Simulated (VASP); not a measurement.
# Sr3Hg (Pm-3m) in VASP: further runs

The runs below take Sr3Hg through single point, with PBEsol.

Everything below comes from runs of VASP 6.6.1. Logs are shortened: lines on timing, memory, paths and dates and some standing lists are left out, and cuts for length are marked.

## Step 1: The cell of the first run

Symmetry: Pm-3m, No. 221, cubic system. Conventional cell: a = 5.513 Å, b = 5.513 Å, c = 5.513 Å, α = 90.00°, β = 90.00°, γ = 90.00°. Within 5.1 Å of Sr (site symmetry 4/mmm) lie 8 Sr at 3.90 Å and 4 Hg at 3.90 Å. Within 5.1 Å of Hg (site symmetry m-3m) lie 12 Sr at 3.90 Å.

## Step 2: Single point, PBEsol

The input, INCAR:

```
SYSTEM = Sr3Hg
PREC     = Accurate       ! precision mode
ENCUT    = 520            ! plane-wave cutoff, eV
EDIFF    = 1E-6           ! SCF threshold, eV
ISMEAR   = -1             ! smearing method
SIGMA    = 0.1            ! smearing width, eV
LREAL    = .False.        ! projectors in reciprocal space
LASPH    = .True.         ! aspherical terms in the spheres
NELM     = 80             ! most SCF steps
ALGO     = Normal         ! electronic algorithm
ISIF     = 2              ! what is computed and relaxed
LWAVE    = .False.        ! write WAVECAR
LCHARG   = .False.        ! write CHGCAR
GGA      = PS             ! functional
NBANDS   = 29             ! bands
```

The input, KPOINTS:

```
Automatic mesh
0
Gamma
  4 4 4
  0 0 0
```

The input, POSCAR:

```
Sr3Hg
1.0
    5.5130000000      0.0000000000      0.0000000000
    0.0000000000      5.5130000000      0.0000000000
    0.0000000000      0.0000000000      5.5130000000
Sr Hg
3 1
Direct
    0.5000000000      0.5000000000      0.0000000000
    0.5000000000      0.0000000000      0.5000000000
    0.0000000000      0.5000000000      0.5000000000
    0.0000000000      0.0000000000      0.0000000000
```

Potentials or basis: VASP PAW PBE potentials, release 64 (Sr_sv, Hg).

The run is started by

```
cat potpaw_PBE.64/Sr_sv/POTCAR potpaw_PBE.64/Hg/POTCAR > POTCAR
mpirun -np 1 vasp_std > vasp.out
```

OUTCAR:

```text
SYSTEM = Sr3Hg
   PREC = Accurate
   ENCUT = 520
   EDIFF = 1E-6
   ISMEAR = -1
   LREAL = .False.
   LASPH = .True.
   NELM = 80
   ISIF = 2
   GGA = PS

 ion  position               nearest neighbor table
   1  0.500  0.500  0.000-   2 3.90   3 3.90   4 3.90   2 3.90   3 3.90   2 3.90   4 3.90   2 3.90
                             3 3.90   4 3.90   3 3.90   4 3.90
   2  0.500  0.000  0.500-   1 3.90   3 3.90   4 3.90   1 3.90   4 3.90   1 3.90   3 3.90   1 3.90
                             3 3.90   4 3.90   4 3.90   3 3.90
   3  0.000  0.500  0.500-   1 3.90   2 3.90   4 3.90   1 3.90   4 3.90   2 3.90   4 3.90   4 3.90
                             1 3.90   2 3.90   1 3.90   2 3.90
   4  0.000  0.000  0.000-   1 3.90   2 3.90   3 3.90   2 3.90   3 3.90   1 3.90   3 3.90   3 3.90
                             1 3.90   2 3.90   2 3.90   1 3.90

  LATTYP: Found a simple cubic cell.
 ALAT       =     5.5130000000

  Lattice vectors:

 A1 = (   5.5130000000,   0.0000000000,   0.0000000000)
 A2 = (   0.0000000000,   5.5130000000,   0.0000000000)
 A3 = (   0.0000000000,   0.0000000000,   5.5130000000)

Analysis of symmetry for initial positions (statically):
=====================================================================
 Subroutine PRICEL returns:
 Original cell was already a primitive cell.

 Routine SETGRP: Setting up the symmetry group for a
 simple cubic supercell.

 Subroutine GETGRP returns: Found 48 space group operations
 (whereof 48 operations were pure point group operations)
 out of a pool of 48 trial point group operations.

The static configuration has the point symmetry O_h .

Analysis of symmetry for dynamics (positions and initial velocities):
=====================================================================
 Subroutine PRICEL returns:
 Original cell was already a primitive cell.

 Routine SETGRP: Setting up the symmetry group for a
 simple cubic supercell.

 Subroutine GETGRP returns: Found 48 space group operations
 (whereof 48 operations were pure point group operations)
 out of a pool of 48 trial point group operations.

The dynamic configuration has the point symmetry O_h .

 Subroutine INISYM returns: Found 48 space group operations
 (whereof 48 operations are pure point group operations),
 and found     1 'primitive' translations

----------------------------------------------------------------------------------------
[... 80 lines left out ...]
   ENCUT  =  520.0 eV  38.22 Ry    6.18 a.u.  10.25 10.25 10.25*2*pi/ulx,y,z
   NELM   =     80;   NELMIN=  2; NELMDL= -5     # of ELM steps
   EDIFF  = 0.1E-05   stopping-criterion for ELM
   LREAL  =      F    real-space projection
   EDIFFG = 0.1E-04   stopping-criterion for IOM
   NSW    =      0    number of steps for IOM
   IBRION =     -1    ionic relax: 0-MD 1-quasi-New 2-CG
   NFREE  =      0    steps in history (QN), initial steepest desc. (CG)
   ISIF   =      2    stress and relaxation
   ISYM   =      2    0-nonsym 1-usesym 2-fastsym
   POTIM  = 0.5000    time-step for ionic-motion
   TEBEG  =    0.0;   TEEND  =   0.0 temperature during run
   PSTRESS=    0.0 pullay stress
   NELECT =      42.0000    total number of electrons
   NUPDOWN=      -1.0000    fix difference up-down
   EMIN   =  10.00;   EMAX   =-10.00  energy-range for DOS
   EFERMI =   0.00;   METHOD = LEGACY
   ISMEAR =    -1;   SIGMA  =   0.10  broadening in eV -4-tet -1-fermi 0-gaus
   EFERMI_NEDOS =   21; number of points for ismear=-14 and -15
   IALGO  =     38    algorithm
   IMIX   =      4    mixing-type and parameters
     AMIX     =   0.40;   BMIX     =  1.00
     AMIX_MAG =   1.60;   BMIX_MAG =  1.00
  volume/ion in A,a.u.               =      41.89       282.68
  Fermi-wavevector in a.u.,A,eV,Ry     =   1.032214  1.950602 14.496554  1.065467
  Thomas-Fermi vector in A             =   2.166401
   LORBIT       =      0    0 simple, 1 ext, 2 COOP (PROOUT), +10 PAW based schemes
   GGA     = PS    functional components
   LHFCALC =     F    Hartree Fock is set to
   AEXX    =    0.0000 exact exchange contribution
   IVDW    =     0    specifies the selected vdW correction
   LEPSILON=     F    determine dielectric tensor
   LRPA    =     F    only Hartree local field effects (RPA)
 non-spin polarized calculation
  energy-cutoff  :      520.00
  volume of cell :      167.56
 maximum number of plane-waves:      4632
 NGX is ok and might be reduce to    42
   NGX = 21   NGY = 21   NGZ = 21

 number of electron      42.0000002 magnetization

 Free energy of the ion-electron system (eV)
  ---------------------------------------------------
  ext. energy  EPLUGINS =         0.00000000
  ---------------------------------------------------
  free energy    TOTEN  =        -6.68400694 eV

  energy without entropy =       -6.52429089  energy(sigma->0) =       -6.60414892

 E-fermi :   1.9879     XC(G=0):  -8.3227

 val. band max:        1.9717858315   @ k =   0.5000   0.2500   0.2500
 cond. band min:       2.0052399653   @ k =   0.5000   0.5000   0.2500
 fundamental gap:      0.0334541338
 Fermi energy:         1.9879103770

 k-point     1 :       0.0000    0.0000    0.0000
  band No.  band energies     occupation
      1     -34.3694      2.00000
      2     -34.3222      2.00000
      3     -34.3222      2.00000
      4     -16.5328      2.00000
      5     -16.5328      2.00000
      6     -16.5328      2.00000
[... 309 lines left out ...]
     28       4.4184      0.00000
     29       5.3311      0.00000

------------------------ aborting loop because EDIFF is reached ----------------------------------------

  FORCE on cell =-STRESS in cart. coord.  units (eV):
  Direction    XX          YY          ZZ          XY          YZ          ZX
  --------------------------------------------------------------------------------------
  -------------------------------------------------------------------------------------
  Total       -1.3565850     -1.3565850     -1.3565850     -0.0000000      0.0000000      0.0000000
  in kB      -12.9716025    -12.9716025    -12.9716025     -0.0000000      0.0000000      0.0000000
  external PRESSURE =     -12.9716025 kB  Pullay stress =       0.0000000 kB

 VOLUME and BASIS-vectors are now :
 -----------------------------------------------------------------------------
  energy-cutoff  :      520.00
  volume of cell :      167.56
      direct lattice vectors                 reciprocal lattice vectors
     5.513000000  0.000000000  0.000000000     0.181389443  0.000000000  0.000000000
     0.000000000  5.513000000  0.000000000     0.000000000  0.181389443  0.000000000
     0.000000000  0.000000000  5.513000000     0.000000000  0.000000000  0.181389443

 POSITION                                       TOTAL-FORCE (eV/Angst)
 -----------------------------------------------------------------------------------
      2.75650      2.75650      0.00000         0.000000      0.000000      0.000000
      2.75650      0.00000      2.75650         0.000000      0.000000      0.000000
      0.00000      2.75650      2.75650         0.000000      0.000000      0.000000
      0.00000      0.00000      0.00000         0.000000      0.000000      0.000000
 -----------------------------------------------------------------------------------
    total drift:                                0.000000     -0.000000     -0.000000

  FREE ENERGIE OF THE ION-ELECTRON SYSTEM (eV)
  ---------------------------------------------------
  free  energy   TOTEN  =        -6.6840069441 eV

  energy  without entropy=       -6.5242908944  energy(sigma->0) =       -6.60414892
```

OSZICAR:

```text
N       E                     dE             d eps       ncg     rms          rms(c)
DAV:   1     0.283155206817E+03    0.28316E+03   -0.19943E+04   580   0.128E+03
DAV:   2     0.162377843456E+02   -0.26692E+03   -0.25995E+03   640   0.311E+02
DAV:   3    -0.589803123253E+01   -0.22136E+02   -0.21819E+02   918   0.679E+01
DAV:   4    -0.691684420019E+01   -0.10188E+01   -0.10152E+01   827   0.121E+01
DAV:   5    -0.695647850555E+01   -0.39634E-01   -0.39626E-01   838   0.198E+00    0.246E+01
DAV:   6    -0.669817214732E+01    0.25831E+00   -0.95326E-01   673   0.457E+00    0.133E+01
DAV:   7    -0.668590800271E+01    0.12264E-01   -0.11128E-01   854   0.177E+00    0.202E+00
DAV:   8    -0.668373327644E+01    0.21747E-02   -0.16035E-02   875   0.569E-01    0.334E-01
DAV:   9    -0.668391304218E+01   -0.17977E-03   -0.15829E-03   776   0.163E-01    0.113E-01
DAV:  10    -0.668400116711E+01   -0.88125E-04   -0.12396E-04   894   0.503E-02    0.372E-02
DAV:  11    -0.668400662842E+01   -0.54613E-05   -0.15109E-05   712   0.178E-02    0.585E-03
DAV:  12    -0.668400694409E+01   -0.31567E-06   -0.12658E-06   481   0.591E-03
   1 F= -.66840069E+01 E0= -.66041489E+01  d E =-.159716E+00
```

stdout:

```text
POSCAR found type information on POSCAR SrHg
 POSCAR found :  2 types and       4 ions
 scaLAPACK will be used
 -----------------------------------------------------------------------------
|                                                                             |
|                                                                             |
|     You enforced a specific xc type in the INCAR file but a different       |
|     I HOPE YOU KNOW WHAT YOU ARE DOING!                                     |
|                                                                             |
 -----------------------------------------------------------------------------

 LDA part: xc-table for (Slater+PW92), standard interpolation
 POSCAR, INCAR and KPOINTS ok, starting setup
 FFT: planning ... GRIDC
 FFT: planning ... GRID_SOFT
 FFT: planning ... GRID
 WAVECAR not read
 entering main loop
```

It took 73 s on 1 thread of AMD EPYC 7R13, shared host; peak memory 0.24 GiB.

What came out:

```
Free energy            : -6.6840 eV
Pressure               : -1.3 GPa
Band gap on the k mesh : zero (bands 21 and 22 overlap by 0.56 eV)
```

Caveat: the PAW data sets were made with another functional, which shifts forces and pressure a little; spin-orbit coupling is left out, which moves the levels of the heavy elements.

## Step 3: Single point, PBEsol

This run uses another cell than the first one, of 42.73 Å³/atom.

The input, INCAR:

```
PREC = Accurate
ENCUT = 520
EDIFF = 1E-7
ISMEAR = -1
SIGMA = 0.1
LREAL = False
LASPH = True
NELM = 60
ALGO = Normal
ISIF = 2
LWAVE = False
LCHARG = False
GGA = PS
NBANDS = 29
```

The input, KPOINTS:

```
regular mesh
0
Gamma
  4 4 4
```

The input, POSCAR:

```
Sr3Hg
1.0
    5.5495109978      0.0000000000      0.0000000000
    0.0000000000      5.5495109978      0.0000000000
    0.0000000000      0.0000000000      5.5495109978
Sr Hg
3 1
Direct
    0.5000000000      0.5000000000      0.0000000000
    0.5000000000      0.0000000000      0.5000000000
    0.0000000000      0.5000000000      0.5000000000
    0.0000000000      0.0000000000      0.0000000000
```

Potentials or basis: VASP PAW PBE potentials, release 64 (Sr_sv, Hg).

The run is started by

```
cat potpaw_PBE.64/Sr_sv/POTCAR potpaw_PBE.64/Hg/POTCAR > POTCAR
mpirun -np 1 vasp_std > vasp.out
```

OUTCAR:

```text
PREC = Accurate
   ENCUT = 520
   EDIFF = 1E-7
   ISMEAR = -1
   LREAL = False
   LASPH = True
   NELM = 60
   ISIF = 2
   GGA = PS

 ion  position               nearest neighbor table
   1  0.500  0.500  0.000-   2 3.92   3 3.92   4 3.92   2 3.92   3 3.92   2 3.92   4 3.92   2 3.92
                             3 3.92   4 3.92   3 3.92   4 3.92
   2  0.500  0.000  0.500-   1 3.92   3 3.92   4 3.92   1 3.92   4 3.92   1 3.92   3 3.92   1 3.92
                             3 3.92   4 3.92   4 3.92   3 3.92
   3  0.000  0.500  0.500-   1 3.92   2 3.92   4 3.92   1 3.92   4 3.92   2 3.92   4 3.92   4 3.92
[... 507 lines left out ...]
  --------------------------------------------------------------------------------------
  -------------------------------------------------------------------------------------
  Total       -1.6210897     -1.6210897     -1.6210897      0.0000000     -0.0000000      0.0000000
  in kB      -15.1968469    -15.1968469    -15.1968469      0.0000000     -0.0000000      0.0000000
  external PRESSURE =     -15.1968469 kB  Pullay stress =       0.0000000 kB

 VOLUME and BASIS-vectors are now :
 -----------------------------------------------------------------------------
  energy-cutoff  :      520.00
  volume of cell :      170.91
      direct lattice vectors                 reciprocal lattice vectors
     5.549510998  0.000000000  0.000000000     0.180196057  0.000000000  0.000000000
     0.000000000  5.549510998  0.000000000     0.000000000  0.180196057  0.000000000
     0.000000000  0.000000000  5.549510998     0.000000000  0.000000000  0.180196057

 POSITION                                       TOTAL-FORCE (eV/Angst)
 -----------------------------------------------------------------------------------
      2.77476      2.77476      0.00000         0.000000      0.000000      0.000000
      2.77476      0.00000      2.77476         0.000000      0.000000      0.000000
      0.00000      2.77476      2.77476         0.000000      0.000000      0.000000
      0.00000      0.00000      0.00000         0.000000      0.000000      0.000000
 -----------------------------------------------------------------------------------
    total drift:                                0.000000     -0.000000     -0.000000

  FREE ENERGIE OF THE ION-ELECTRON SYSTEM (eV)
  ---------------------------------------------------
  free  energy   TOTEN  =        -6.6549142846 eV

  energy  without entropy=       -6.4946519466  energy(sigma->0) =       -6.57478312
```

stdout:

```text
POSCAR found type information on POSCAR SrHg
 POSCAR found :  2 types and       4 ions
 scaLAPACK will be used
 -----------------------------------------------------------------------------
|                                                                             |
|                                                                             |
|     You enforced a specific xc type in the INCAR file but a different       |
|     I HOPE YOU KNOW WHAT YOU ARE DOING!                                     |
|                                                                             |
 -----------------------------------------------------------------------------

 LDA part: xc-table for (Slater+PW92), standard interpolation
 POSCAR, INCAR and KPOINTS ok, starting setup
 FFT: planning ... GRIDC
 FFT: planning ... GRID_SOFT
 FFT: planning ... GRID
 WAVECAR not read
 entering main loop
```

It took 91 s on 1 thread of AMD EPYC 7R13, shared host; peak memory 0.24 GiB.

What came out:

```yaml
Free_energy: -6.6549 eV
Pressure: -1.5 GPa
Band_gap_on_the_k_mesh: zero (bands 21 and 22 overlap by 0.57 eV)
```

Caveat: the PAW data sets were made with another functional, which shifts forces and pressure a little; spin-orbit coupling is left out, which moves the levels of the heavy elements.
